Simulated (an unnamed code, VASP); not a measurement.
# Sr2TaGaO6 in two plane-wave programs, part 2 of 4

One calculation is typed for both programs; each brings its own data sets and cutoff. How far apart do they land?

VASP 6.6.1 and the unnamed code.

So far: The starting structure; the unnamed code: band structure, PBE.

## Step 3: VASP: band structure, PBE

Level of this step: PBE; plane waves and PAW (Ta_pv, Sr_sv, Ga_d, O) (VASP).

The same cell, functional, mesh and smearing now go to VASP, with its own data sets and cutoff.

Lines of VASP's logs that name or quote its potential files are left out.

Input file INCAR:

```
SYSTEM = Sr2TaGaO6
PREC = Accurate
ENCUT = 460
EDIFF = 1E-06
NELM = 100
ISMEAR = 0
SIGMA = 0.03
LREAL = .FALSE.
ALGO = Normal
GGA = PE
NBANDS = 64
LASPH = .TRUE.
LORBIT = 11
LWAVE = .FALSE.
LCHARG = .FALSE.
KPAR = 16
```

Input file POSCAR:

```
Sr2TaGaO6
1.0
   -2.7876950000      2.7876950000      3.9474500000
    2.7876950000     -2.7876950000      3.9474500000
    2.7876950000      2.7876950000     -3.9474500000
Ta Sr Ga O
1 2 1 6
Direct
    0.5000000000      0.5000000000      0.0000000000
    0.2500000000      0.7500000000      0.5000000000
    0.7500000000      0.2500000000      0.5000000000
    0.0000000000      0.0000000000      0.0000000000
    0.7174355653      0.2185967443      0.9360323096
    0.7814032557      0.7174355653      0.4988388209
    0.2825644347      0.7814032557      0.0639676904
    0.2185967443      0.2825644347      0.5011611791
    0.7503241146      0.7503241146      0.0000000000
    0.2496758854      0.2496758854      0.0000000000
```

Input file KPOINTS:

```
Automatic mesh
0
Gamma
6 6 6
0 0 0
```

Input file KPOINTS_OPT:

```
Line mode
8
Line-mode
Reciprocal
  0.00000000   0.00000000   0.00000000 GAMMA
  0.00000000   0.00000000   0.50000000 X

  0.00000000   0.00000000   0.50000000 X
 -0.24936026   0.24936026   0.50000000 Y

 -0.24936026   0.24936026   0.50000000 Y
 -0.37468013   0.37468013   0.37468013 S

 -0.37468013   0.37468013   0.37468013 S
  0.00000000   0.00000000   0.00000000 GAMMA

  0.00000000   0.00000000   0.00000000 GAMMA
  0.50000000   0.50000000  -0.50000000 Z

  0.50000000   0.50000000  -0.50000000 Z
  0.37468013   0.62531987  -0.37468013 S1

  0.37468013   0.62531987  -0.37468013 S1
  0.00000000   0.50000000   0.00000000 N

  0.00000000   0.50000000   0.00000000 N
  0.25000000   0.25000000   0.25000000 P

  0.25000000   0.25000000   0.25000000 P
  0.50000000   0.50000000  -0.24936026 Y1

  0.50000000   0.50000000  -0.24936026 Y1
  0.50000000   0.50000000  -0.50000000 Z

  0.00000000   0.00000000   0.50000000 X
  0.25000000   0.25000000   0.25000000 P
```

The projector-augmented-wave data sets are Ta_pv, Sr_sv, Ga_d and O (PBE family, release 64).

The run is started by

```sh
$ mpirun -np 16 vasp_std
```

Numbers of over 12 decimals in the logs are rounded to 6 here.

The program printed:

```text
[banner, memory and clock lines left out]
running   16 mpi-ranks, on    1 nodes
 distrk:  each k-point on    1 cores,   16 groups
 distr:  one band on    1 cores,    1 groups

 POSCAR found type information on POSCAR TaSrGaO
 POSCAR found :  4 types and      10 ions
|                                                                             |
|           W    W    AA    RRRRR   N    N  II  N    N   GGGG   !!!           |
|           W    W   A  A   R    R  NN   N  II  NN   N  G    G  !!!           |
|           W    W  A    A  R    R  N N  N  II  N N  N  G       !!!           |
|           W WW W  AAAAAA  RRRRR   N  N N  II  N  N N  G  GGG   !            |
|           WW  WW  A    A  R   R   N   NN  II  N   NN  G    G                |
|           W    W  A    A  R    R  N    N  II  N    N   GGGG   !!!           |
|                                                                             |
|     For optimal performance we recommend to set                             |
|       NCORE = 2 up to number-of-cores-per-socket                            |
|     NCORE specifies how many cores store one orbital (NPAR=cpu/NCORE).      |
|     This setting can greatly improve the performance of VASP for DFT.       |
|     The default, NCORE=1 might be grossly inefficient on modern             |
|     multi-core architectures or massively parallel machines. Do your        |
|     Unfortunately you need to use the default for GW and RPA                |
|     calculations (for HF NCORE is supported but not extensively tested      |
|     yet).                                                                   |
|                                                                             |

 LDA part: xc-table for (Slater+PW92), standard interpolation
 POSCAR, INCAR and KPOINTS ok, starting setup
 FFT: planning ... GRIDC
 FFT: planning ... GRID_SOFT
 FFT: planning ... GRID
 WAVECAR not read
 entering main loop
       N       E                     dE             d eps       ncg     rms          rms(c)
DAV:   1     0.748515930804E+03    0.74852E+03   -0.35734E+04  5376   0.144E+03
DAV:   2     0.145619291425E+02   -0.73395E+03   -0.65927E+03  5112   0.446E+02
DAV:   3    -0.828131487305E+02   -0.97375E+02   -0.95301E+02  5720   0.134E+02
DAV:   4    -0.875684304180E+02   -0.47553E+01   -0.47178E+01  6320   0.285E+01
DAV:   5    -0.877234066723E+02   -0.15498E+00   -0.15478E+00  6576   0.431E+00    0.419E+01
DAV:   6    -0.754897420393E+02    0.12234E+02   -0.30591E+01  6256   0.368E+01    0.225E+01
DAV:   7    -0.753500431804E+02    0.13970E+00   -0.23397E+00  5264   0.717E+00    0.147E+01
DAV:   8    -0.752868830947E+02    0.63160E-01   -0.55009E-01  5936   0.419E+00    0.363E+00
DAV:   9    -0.752631614617E+02    0.23722E-01   -0.66495E-02  5800   0.129E+00    0.436E-01
DAV:  10    -0.752632429418E+02   -0.81480E-04   -0.92817E-03  6480   0.434E-01    0.205E-01
DAV:  11    -0.752637050524E+02   -0.46211E-03   -0.91697E-04  6528   0.175E-01    0.113E-01
DAV:  12    -0.752637754330E+02   -0.70381E-04   -0.10145E-04  6048   0.556E-02    0.410E-02
DAV:  13    -0.752637787159E+02   -0.32830E-05   -0.22842E-05  5880   0.241E-02    0.139E-02
DAV:  14    -0.752637797978E+02   -0.10819E-05   -0.47852E-06  5424   0.107E-02    0.315E-03
DAV:  15    -0.752637799335E+02   -0.13568E-06   -0.75751E-07  3992   0.454E-03
   1 F= -.75263780E+02 E0= -.75263780E+02  d E =-.294312E-15
 Start KPOINTS_OPT (optional k-point list driver)
k-point batch [1-36\88]
       N       E                     dE             ncg
DAV:   1     0.541758106638E+04   -0.43750E+05     5376
DAV:   2    -0.202998526248E+05   -0.25717E+05     5032
DAV:   3    -0.237070272285E+05   -0.34072E+04     5792
DAV:   4    -0.238833423791E+05   -0.17632E+03     6392
DAV:   5    -0.238887292739E+05   -0.53869E+01     6568
DAV:   6    -0.238888165691E+05   -0.87295E-01     6248
DAV:   7    -0.238888180950E+05   -0.15259E-02     6720
DAV:   8    -0.238888181214E+05   -0.26447E-04     5496
DAV:   9    -0.238888181218E+05   -0.37233E-06     4224
[...]
k-point batch [73-88\88]
       N       E                     dE             ncg
DAV:   1     0.404893747437E+05   -0.29593E+05     2440
DAV:   2     0.290664100034E+05   -0.11423E+05     2248
DAV:   3     0.275029560048E+05   -0.15635E+04     2608
DAV:   4     0.274172581194E+05   -0.85698E+02     2928
DAV:   5     0.274147612881E+05   -0.24968E+01     2824
DAV:   6     0.274146851610E+05   -0.76127E-01     2864
DAV:   7     0.274146843922E+05   -0.76879E-03     2888
DAV:   8     0.274146843727E+05   -0.19573E-04     2592
DAV:   9     0.274146843723E+05   -0.35028E-06     1944
```

Parts of OUTCAR (step 3):

```text
ion  position               nearest neighbor table
   1  0.500  0.500  0.000-   9 1.98  10 1.98   6 1.98   8 1.98   7 1.98   5 1.98   2 3.42   3 3.42
                             2 3.42   3 3.42   2 3.42   3 3.42   2 3.42   3 3.42
   2  0.250  0.750  0.500-   6 2.62   7 2.62   5 2.62   8 2.62   9 2.79  10 2.79   9 2.79  10 2.79
                             8 2.97   5 2.97   7 2.97   6 2.97   4 3.42   4 3.42   1 3.42   1 3.42
   3  0.750  0.250  0.500-   8 2.62   5 2.62   7 2.62   6 2.62   9 2.79  10 2.79   9 2.79  10 2.79
                             6 2.97   7 2.97   5 2.97   8 2.97   1 3.42   1 3.42   4 3.42   4 3.42
   4  0.000  0.000  0.000-   9 1.97  10 1.97   5 1.99   7 1.99   8 1.99   6 1.99   3 3.42   2 3.42
                             3 3.42   2 3.42   3 3.42   2 3.42   3 3.42   2 3.42
   5  0.717  0.219  0.936-   1 1.98   4 1.99   3 2.62   2 2.62   2 2.97   3 2.97
   6  0.781  0.717  0.499-   1 1.98   4 1.99   2 2.62   3 2.62   3 2.97   2 2.97
   7  0.283  0.781  0.064-   1 1.98   4 1.99   2 2.62   3 2.62   3 2.97   2 2.97
   8  0.219  0.283  0.501-   1 1.98   4 1.99   3 2.62   2 2.62   2 2.97   3 2.97
   9  0.750  0.750  0.000-   4 1.97   1 1.98   3 2.79   2 2.79   3 2.79   2 2.79
  10  0.250  0.250  0.000-   4 1.97   1 1.98   3 2.79   2 2.79   2 2.79   3 2.79

  LATTYP: Found a body centered tetragonal cell.
 ALAT       =     5.5753900000
 C/A-ratio  =     1.4160265022

 Subroutine GETGRP returns: Found  8 space group operations
 (whereof  8 operations were pure point group operations)

The static configuration has the point symmetry C_4h.

 Found     36 irreducible k-points:

   k-points           NKPTS =     36   k-points in BZ     NKDIM =     36   number of bands    NBANDS=     64

   dimension x,y,z NGX =    40 NGY =   40 NGZ =   40
   dimension x,y,z NGXF=    80 NGYF=   80 NGZF=   80

   ENCUT  =  460.0 eV  33.81 Ry    5.81 a.u.   9.76  9.76  9.76*2*pi/ulx,y,z

   NELECT =      80.0000    total number of electrons

 k-points in reciprocal lattice and weights: Automatic mesh
   0.00000000  0.00000000  0.00000000       0.005
   0.16666667  0.00000000  0.00000000       0.037
   0.33333333  0.00000000 -0.00000000       0.037
   0.50000000  0.00000000  0.00000000       0.019
   0.16666667  0.16666667  0.00000000       0.037
   0.33333333  0.16666667 -0.00000000       0.037
  -0.16666667 -0.33333333  0.00000000       0.037
   0.50000000  0.16666667 -0.00000000       0.037
  -0.16666667  0.50000000  0.00000000       0.037
[...]
-0.33333333 -0.33333333  0.33333333       0.009
   0.50000000  0.50000000  0.50000000       0.005

 average (electrostatic) potential at core
       1 -39.0313       2 -35.3327       3 -35.3327       4 -65.0210       5 -70.2799
       6 -70.2799       7 -70.2799       8 -70.2799       9 -70.3573      10 -70.3573

 E-fermi :   3.2997

 k-point     1 :       0.0000    0.0000    0.0000
  band No.  band energies     occupation
    ...
     36       2.6661      2.00000
     37       2.6661      2.00000
     38       2.8830      2.00000
     39       3.1384      2.00000
     40       3.1384      2.00000
     41       7.2983      0.00000
     42       7.2983      0.00000
     43       7.3885      0.00000
     44       8.3503      0.00000
     45       8.6778      0.00000
    ...

 k-point     2 :       0.1667    0.0000    0.0000
  band No.  band energies     occupation
    ...
     36       2.6400      2.00000
     37       2.6788      2.00000
     38       2.8542      2.00000
     39       2.9809      2.00000
     40       3.0427      2.00000
     41       7.4096      0.00000
     42       7.4326      0.00000
     43       7.5024      0.00000
     44       8.8119      0.00000
     45       9.0050      0.00000
    ...

 k-point     3 :       0.3333    0.0000   -0.0000
  band No.  band energies     occupation
    ...
     36       2.5589      2.00000
     37       2.6543      2.00000
     38       2.7233      2.00000
     39       2.7454      2.00000
     40       2.8260      2.00000
     41       7.5611      0.00000
     42       7.6190      0.00000
     43       7.7053      0.00000
     44       9.7537      0.00000
     45       9.8351      0.00000
    ...

  Total        3.3943449      3.3943449      4.6045944     -0.0000000      0.0000000      0.0000000
  in kB       44.3199646     44.3199646     60.1221936     -0.0000001      0.0000000      0.0000000
  external PRESSURE =      49.5873743 kB  Pullay stress =       0.0000000 kB

  energy-cutoff  :      460.00
  volume of cell :      122.71
      direct lattice vectors                 reciprocal lattice vectors
    -2.787695000  2.787695000  3.947450000     0.000000000  0.179359650  0.126664049
     2.787695000 -2.787695000  3.947450000     0.179359650  0.000000000  0.126664049
     2.787695000  2.787695000 -3.947450000     0.179359650  0.179359650  0.000000000

 POSITION                                       TOTAL-FORCE (eV/Angst)
 -----------------------------------------------------------------------------------
      0.00000      0.00000      3.94745        -0.000000     -0.000000      0.000000
      2.78770     -0.00000      1.97372        -0.000000     -0.000000      0.000000
     -0.00000      2.78770      1.97372        -0.000000     -0.000000      0.000000
      0.00000      0.00000      0.00000        -0.000000     -0.000000      0.000000
      1.21876      3.99998      0.00000        -0.071808      0.042588      0.000000
      1.21229      1.56893      3.94745         0.042588      0.071808      0.000000
      1.56893     -1.21229      3.94745         0.071808     -0.042588      0.000000
      1.57541      1.21876     -0.00000        -0.042588     -0.071808     -0.000000
      0.00000      0.00000      5.92373        -0.000000     -0.000000      0.069133
      0.00000      0.00000      1.97117        -0.000000     -0.000000     -0.069133
 -----------------------------------------------------------------------------------
    total drift:                               -0.000000     -0.000000      0.000000

  FREE ENERGIE OF THE ION-ELECTRON SYSTEM (eV)
  ---------------------------------------------------
  free  energy   TOTEN  =       -75.2637799335 eV

  energy  without entropy=      -75.2637799335  energy(sigma->0) =      -75.26377993

 total charge
# of ion       s       p       d       tot
------------------------------------------
    1        0.362   6.378   2.144   8.885
    2        2.000   5.796   0.209   8.005
    3        2.000   5.796   0.209   8.005
    4        0.639   0.724  10.270  11.633
    5        1.566   3.514   0.000   5.081
    6        1.566   3.514   0.000   5.081
    7        1.566   3.514   0.000   5.081
    8        1.566   3.514   0.000   5.081
    9        1.566   3.515   0.000   5.081
   10        1.566   3.515   0.000   5.081
--------------------------------------------------
tot         14.399  39.780  12.832  67.010

[... 3 further parts left out ...]
```

The run ends at a pressure of 4.96 GPa, with forces up to 0.083 eV/Å.

## Step 4: Side by side

Known differences besides the PAW data sets themselves: the data sets hold 82 valence electrons in the unnamed code (default PAW (the set named soft_2) files) and 80 in VASP; the cutoff is 420 eV in the unnamed code and 460 eV in VASP. Total energies have different zeros and are not compared.

Both answers:

| quantity | unnamed code | VASP | difference |
| --- | --- | --- | --- |
| pressure (GPa) | 4.90 | 4.96 | -0.06 |
| gap over the path points (eV) | 4.196 | 4.157 | +0.040 |

Forces (eV/Å; atoms numbered as in POSCAR):

```
atom        unnamed x, y, z           VASP x, y, z
 Ta1    0.000, 0.000, 0.000    0.000, 0.000, 0.000
 Sr2    0.000, 0.000, 0.000    0.000, 0.000, 0.000
 Sr3    0.000, 0.000, 0.000    0.000, 0.000, 0.000
 Ga4    0.000, 0.000, 0.000    0.000, 0.000, 0.000
  O5   -0.049, 0.017, 0.000   -0.072, 0.043, 0.000
  O6    0.017, 0.049, 0.000    0.043, 0.072, 0.000
  O7   0.049, -0.017, 0.000   0.072, -0.043, 0.000
  O8  -0.017, -0.049, 0.000  -0.043, -0.072, 0.000
  O9    0.000, 0.000, 0.034    0.000, 0.000, 0.069
 O10   0.000, 0.000, -0.034   0.000, 0.000, -0.069
```

Levels at points of the path, from each program's valence-band top (eV; 4 filled, then empty):

```csv
k (reciprocal lattice),unnamed code,VASP
0.000 0.000 0.000,-0.47 -0.26 0.00 0.00 4.20 4.20 4.29,-0.48 -0.26 0.00 0.00 4.16 4.16 4.25
0.000 0.000 0.143,-0.58 -0.31 -0.20 0.00 4.22 4.40 4.45,-0.59 -0.31 -0.20 0.00 4.18 4.36 4.42
0.000 0.000 0.214,-0.70 -0.40 -0.40 0.00 4.25 4.61 4.62,-0.71 -0.41 -0.41 0.00 4.21 4.57 4.58
0.000 0.000 0.429,-1.06 -0.86 -0.82 -0.02 4.35 4.64 5.21,-1.07 -0.87 -0.83 -0.02 4.31 4.60 5.18
-0.036 0.036 0.500,-1.11 -0.90 -0.86 -0.03 4.37 4.60 5.27,-1.11 -0.91 -0.87 -0.04 4.33 4.56 5.23
-0.142 0.142 0.500,-1.08 -1.00 -0.72 -0.17 4.50 4.71 5.27,-1.09 -1.02 -0.73 -0.17 4.47 4.68 5.24
-0.249 0.249 0.500,-1.27 -1.08 -0.47 -0.41 4.67 4.77 5.28,-1.28 -1.09 -0.47 -0.42 4.63 4.73 5.24
-0.285 0.285 0.464,-1.21 -0.95 -0.60 -0.34 4.62 4.87 5.27,-1.22 -0.96 -0.61 -0.34 4.59 4.83 5.24
-0.339 0.339 0.410,-1.15 -0.83 -0.68 -0.28 4.54 5.02 5.21,-1.15 -0.83 -0.69 -0.28 4.50 4.98 5.17
-0.375 0.375 0.375,-1.03 -0.95 -0.62 -0.26 4.51 5.09 5.15,-1.04 -0.96 -0.64 -0.27 4.47 5.06 5.11
```

The forces differ by 15 meV/Å r.m.s., which is 43.6 % of the r.m.s. force of 0.04 eV/Å (both taken over all components). Among the levels compared (up to four filled and three empty ones at each point), filled levels agree within 13 meV and empty ones within 40 meV. The unnamed code's pressure holds a Pulay correction of 0.60 GPa; VASP's holds none.

## Step 5: Further runs

The difference is large enough to ask for its cause, so further runs change the set-up of one program at a time, as the table lists.

| run | r.m.s. force difference (meV/Å) |
| --- | --- |
| as above | 15 |
| norm-conserving potentials (cutoff 1240 eV) | 14 |

The further unnamed-code run took 34 s on 4 threads of Arm Neoverse V1, shared host.

## Step 6: unnamed code: band structure, r2SCAN

The same path points are solved in both programs, so levels can be compared one by one.

Input file input.yaml:

```yaml
crystal:
  lattice:
    - [-2.787695, 2.787695, 3.94745]
    - [2.787695, -2.787695, 3.94745]
    - [2.787695, 2.787695, -3.94745]
  atoms:
    - { symbol: Ta, position: [0.5, 0.5, 0.0] }
    - { symbol: Sr, position: [0.25, 0.75, 0.5] }
    - { symbol: Sr, position: [0.75, 0.25, 0.5] }
    - { symbol: Ga, position: [0.0, 0.0, 0.0] }
    - { symbol: O, position: [0.7174355653, 0.2185967443, 0.9360323096] }
    - { symbol: O, position: [0.7814032557, 0.7174355653, 0.4988388209] }
    - { symbol: O, position: [0.2825644347, 0.7814032557, 0.0639676904] }
    - { symbol: O, position: [0.2185967443, 0.2825644347, 0.5011611791] }
    - { symbol: O, position: [0.7503241146, 0.7503241146, 0.0] }
    - { symbol: O, position: [0.2496758854, 0.2496758854, 0.0] }
hamiltonian:
  xc: r2scan
  pseudopotentials: { kind: paw }
kpoints:
  mp_grid: { grid: [6, 6, 6] }
  band_path:
    path:
      - [0.0, 0.0, 0.0]
      - [0.0, 0.0, 0.14286]
      - [0.0, 0.0, 0.21429]
      - [0.0, 0.0, 0.42857]
      - [-0.03562, 0.03562, 0.5]
      - [-0.14249, 0.14249, 0.5]
      - [-0.24936, 0.24936, 0.5]
      - [-0.28517, 0.28517, 0.46419]
      - [-0.33887, 0.33887, 0.41049]
      - [-0.37468, 0.37468, 0.37468]
      - [-0.2141, 0.2141, 0.2141]
      - [-0.05353, 0.05353, 0.05353]
      - [0.07143, 0.07143, -0.07143]
      - [0.28571, 0.28571, -0.28571]
      - [0.5, 0.5, -0.5]
      - [0.46419, 0.53581, -0.46419]
      - [0.41049, 0.58951, -0.41049]
      - [0.37468, 0.62532, -0.37468]
      - [0.2141, 0.57161, -0.2141]
      - [0.05353, 0.5179, -0.05353]
      - [0.03571, 0.46429, 0.03571]
      - [0.14286, 0.35714, 0.14286]
      - [0.25, 0.25, 0.25]
      - [0.32143, 0.32143, 0.10733]
      - [0.42857, 0.42857, -0.10669]
      - [0.5, 0.5, -0.24936]
      - [0.5, 0.5, -0.35678]
      - [0.5, 0.5, -0.46419]
      - [0.03571, 0.03571, 0.46429]
      - [0.14286, 0.14286, 0.35714]
      - [0.25, 0.25, 0.25]
    npoints: 1
scf:
  occupations: { method: gaussian, width: 0.03 }
  n_extra_bands: 11
output:
  forces: true
  stress: true
  eigenvalues: true
```

The run is started by

```sh
$ dft run input.yaml --threads 4 --pin off --max-ram 9216MiB --backend cpu --events-out ev --progress --plain --runs-dir out
```

The program printed:

```text
[...]
Crystal: 10 atoms, lattice volume = 122.706 Å³
Basis set: ecut = 500 eV, 3119 PW (Γ), exchange–correlation on 180×180×180 points (64 copies of the dense FFT grid, shifted against one another)
Bands: 52, of which v1, the nominal top of the filled ones, is band 41 counted from 1 (40 counted from 0)
Symmetry: 8 space group operations
[...]
k-points: 36 of 216
[...]
k-point 0: bands = [... 37 lower, 9.0886, 9.3141, 9.5626, 9.5626, 14.2067, 14.2067, 14.2949, 15.5965, ... 7 higher]
  k-point 1: bands = [... 37 lower, 8.9360, 9.2298, 9.2991, 9.5657, 14.2383, 14.4736, 14.5080, 16.1161, ... 7 higher]
  k-point 2: bands = [... 37 lower, 8.6547, 8.8353, 8.9008, 9.5542, 14.3133, 14.7779, 14.9962, 16.1564, ... 7 higher]
  k-point 35: bands = [... 37 lower, 8.1231, 8.7951, 8.7951, 9.4486, 14.3923, 15.2818, 15.2818, 15.4579, ... 7 higher]
[key lines of the parts left out:]
SCF converged after 7 iterations
Free energy (F): -24271.230644 eV
Fermi energy:    11.886265 eV
P = ⅓ Tr σ = -0.2341 GPa (-2.341 kbar)
```

Run time: 11 s. Hardware: 4 threads of Arm Neoverse V1, shared host; peak memory 0.97 GiB.

(Continued in part 3 of 4.)

[Lines on the potential files, build, host, timing and source positions are cut from VASP's logs without a mark.]

[Logs are printed without paths, hosts, clocks, repeated set-up lines and the standing remarks that a program may print on its own settings, such as how far it seeks lower states.]

[Hosts, paths, dates, database ids (printed as entryN), source tags and the programs' standing remarks are cut or masked in the printed files.]
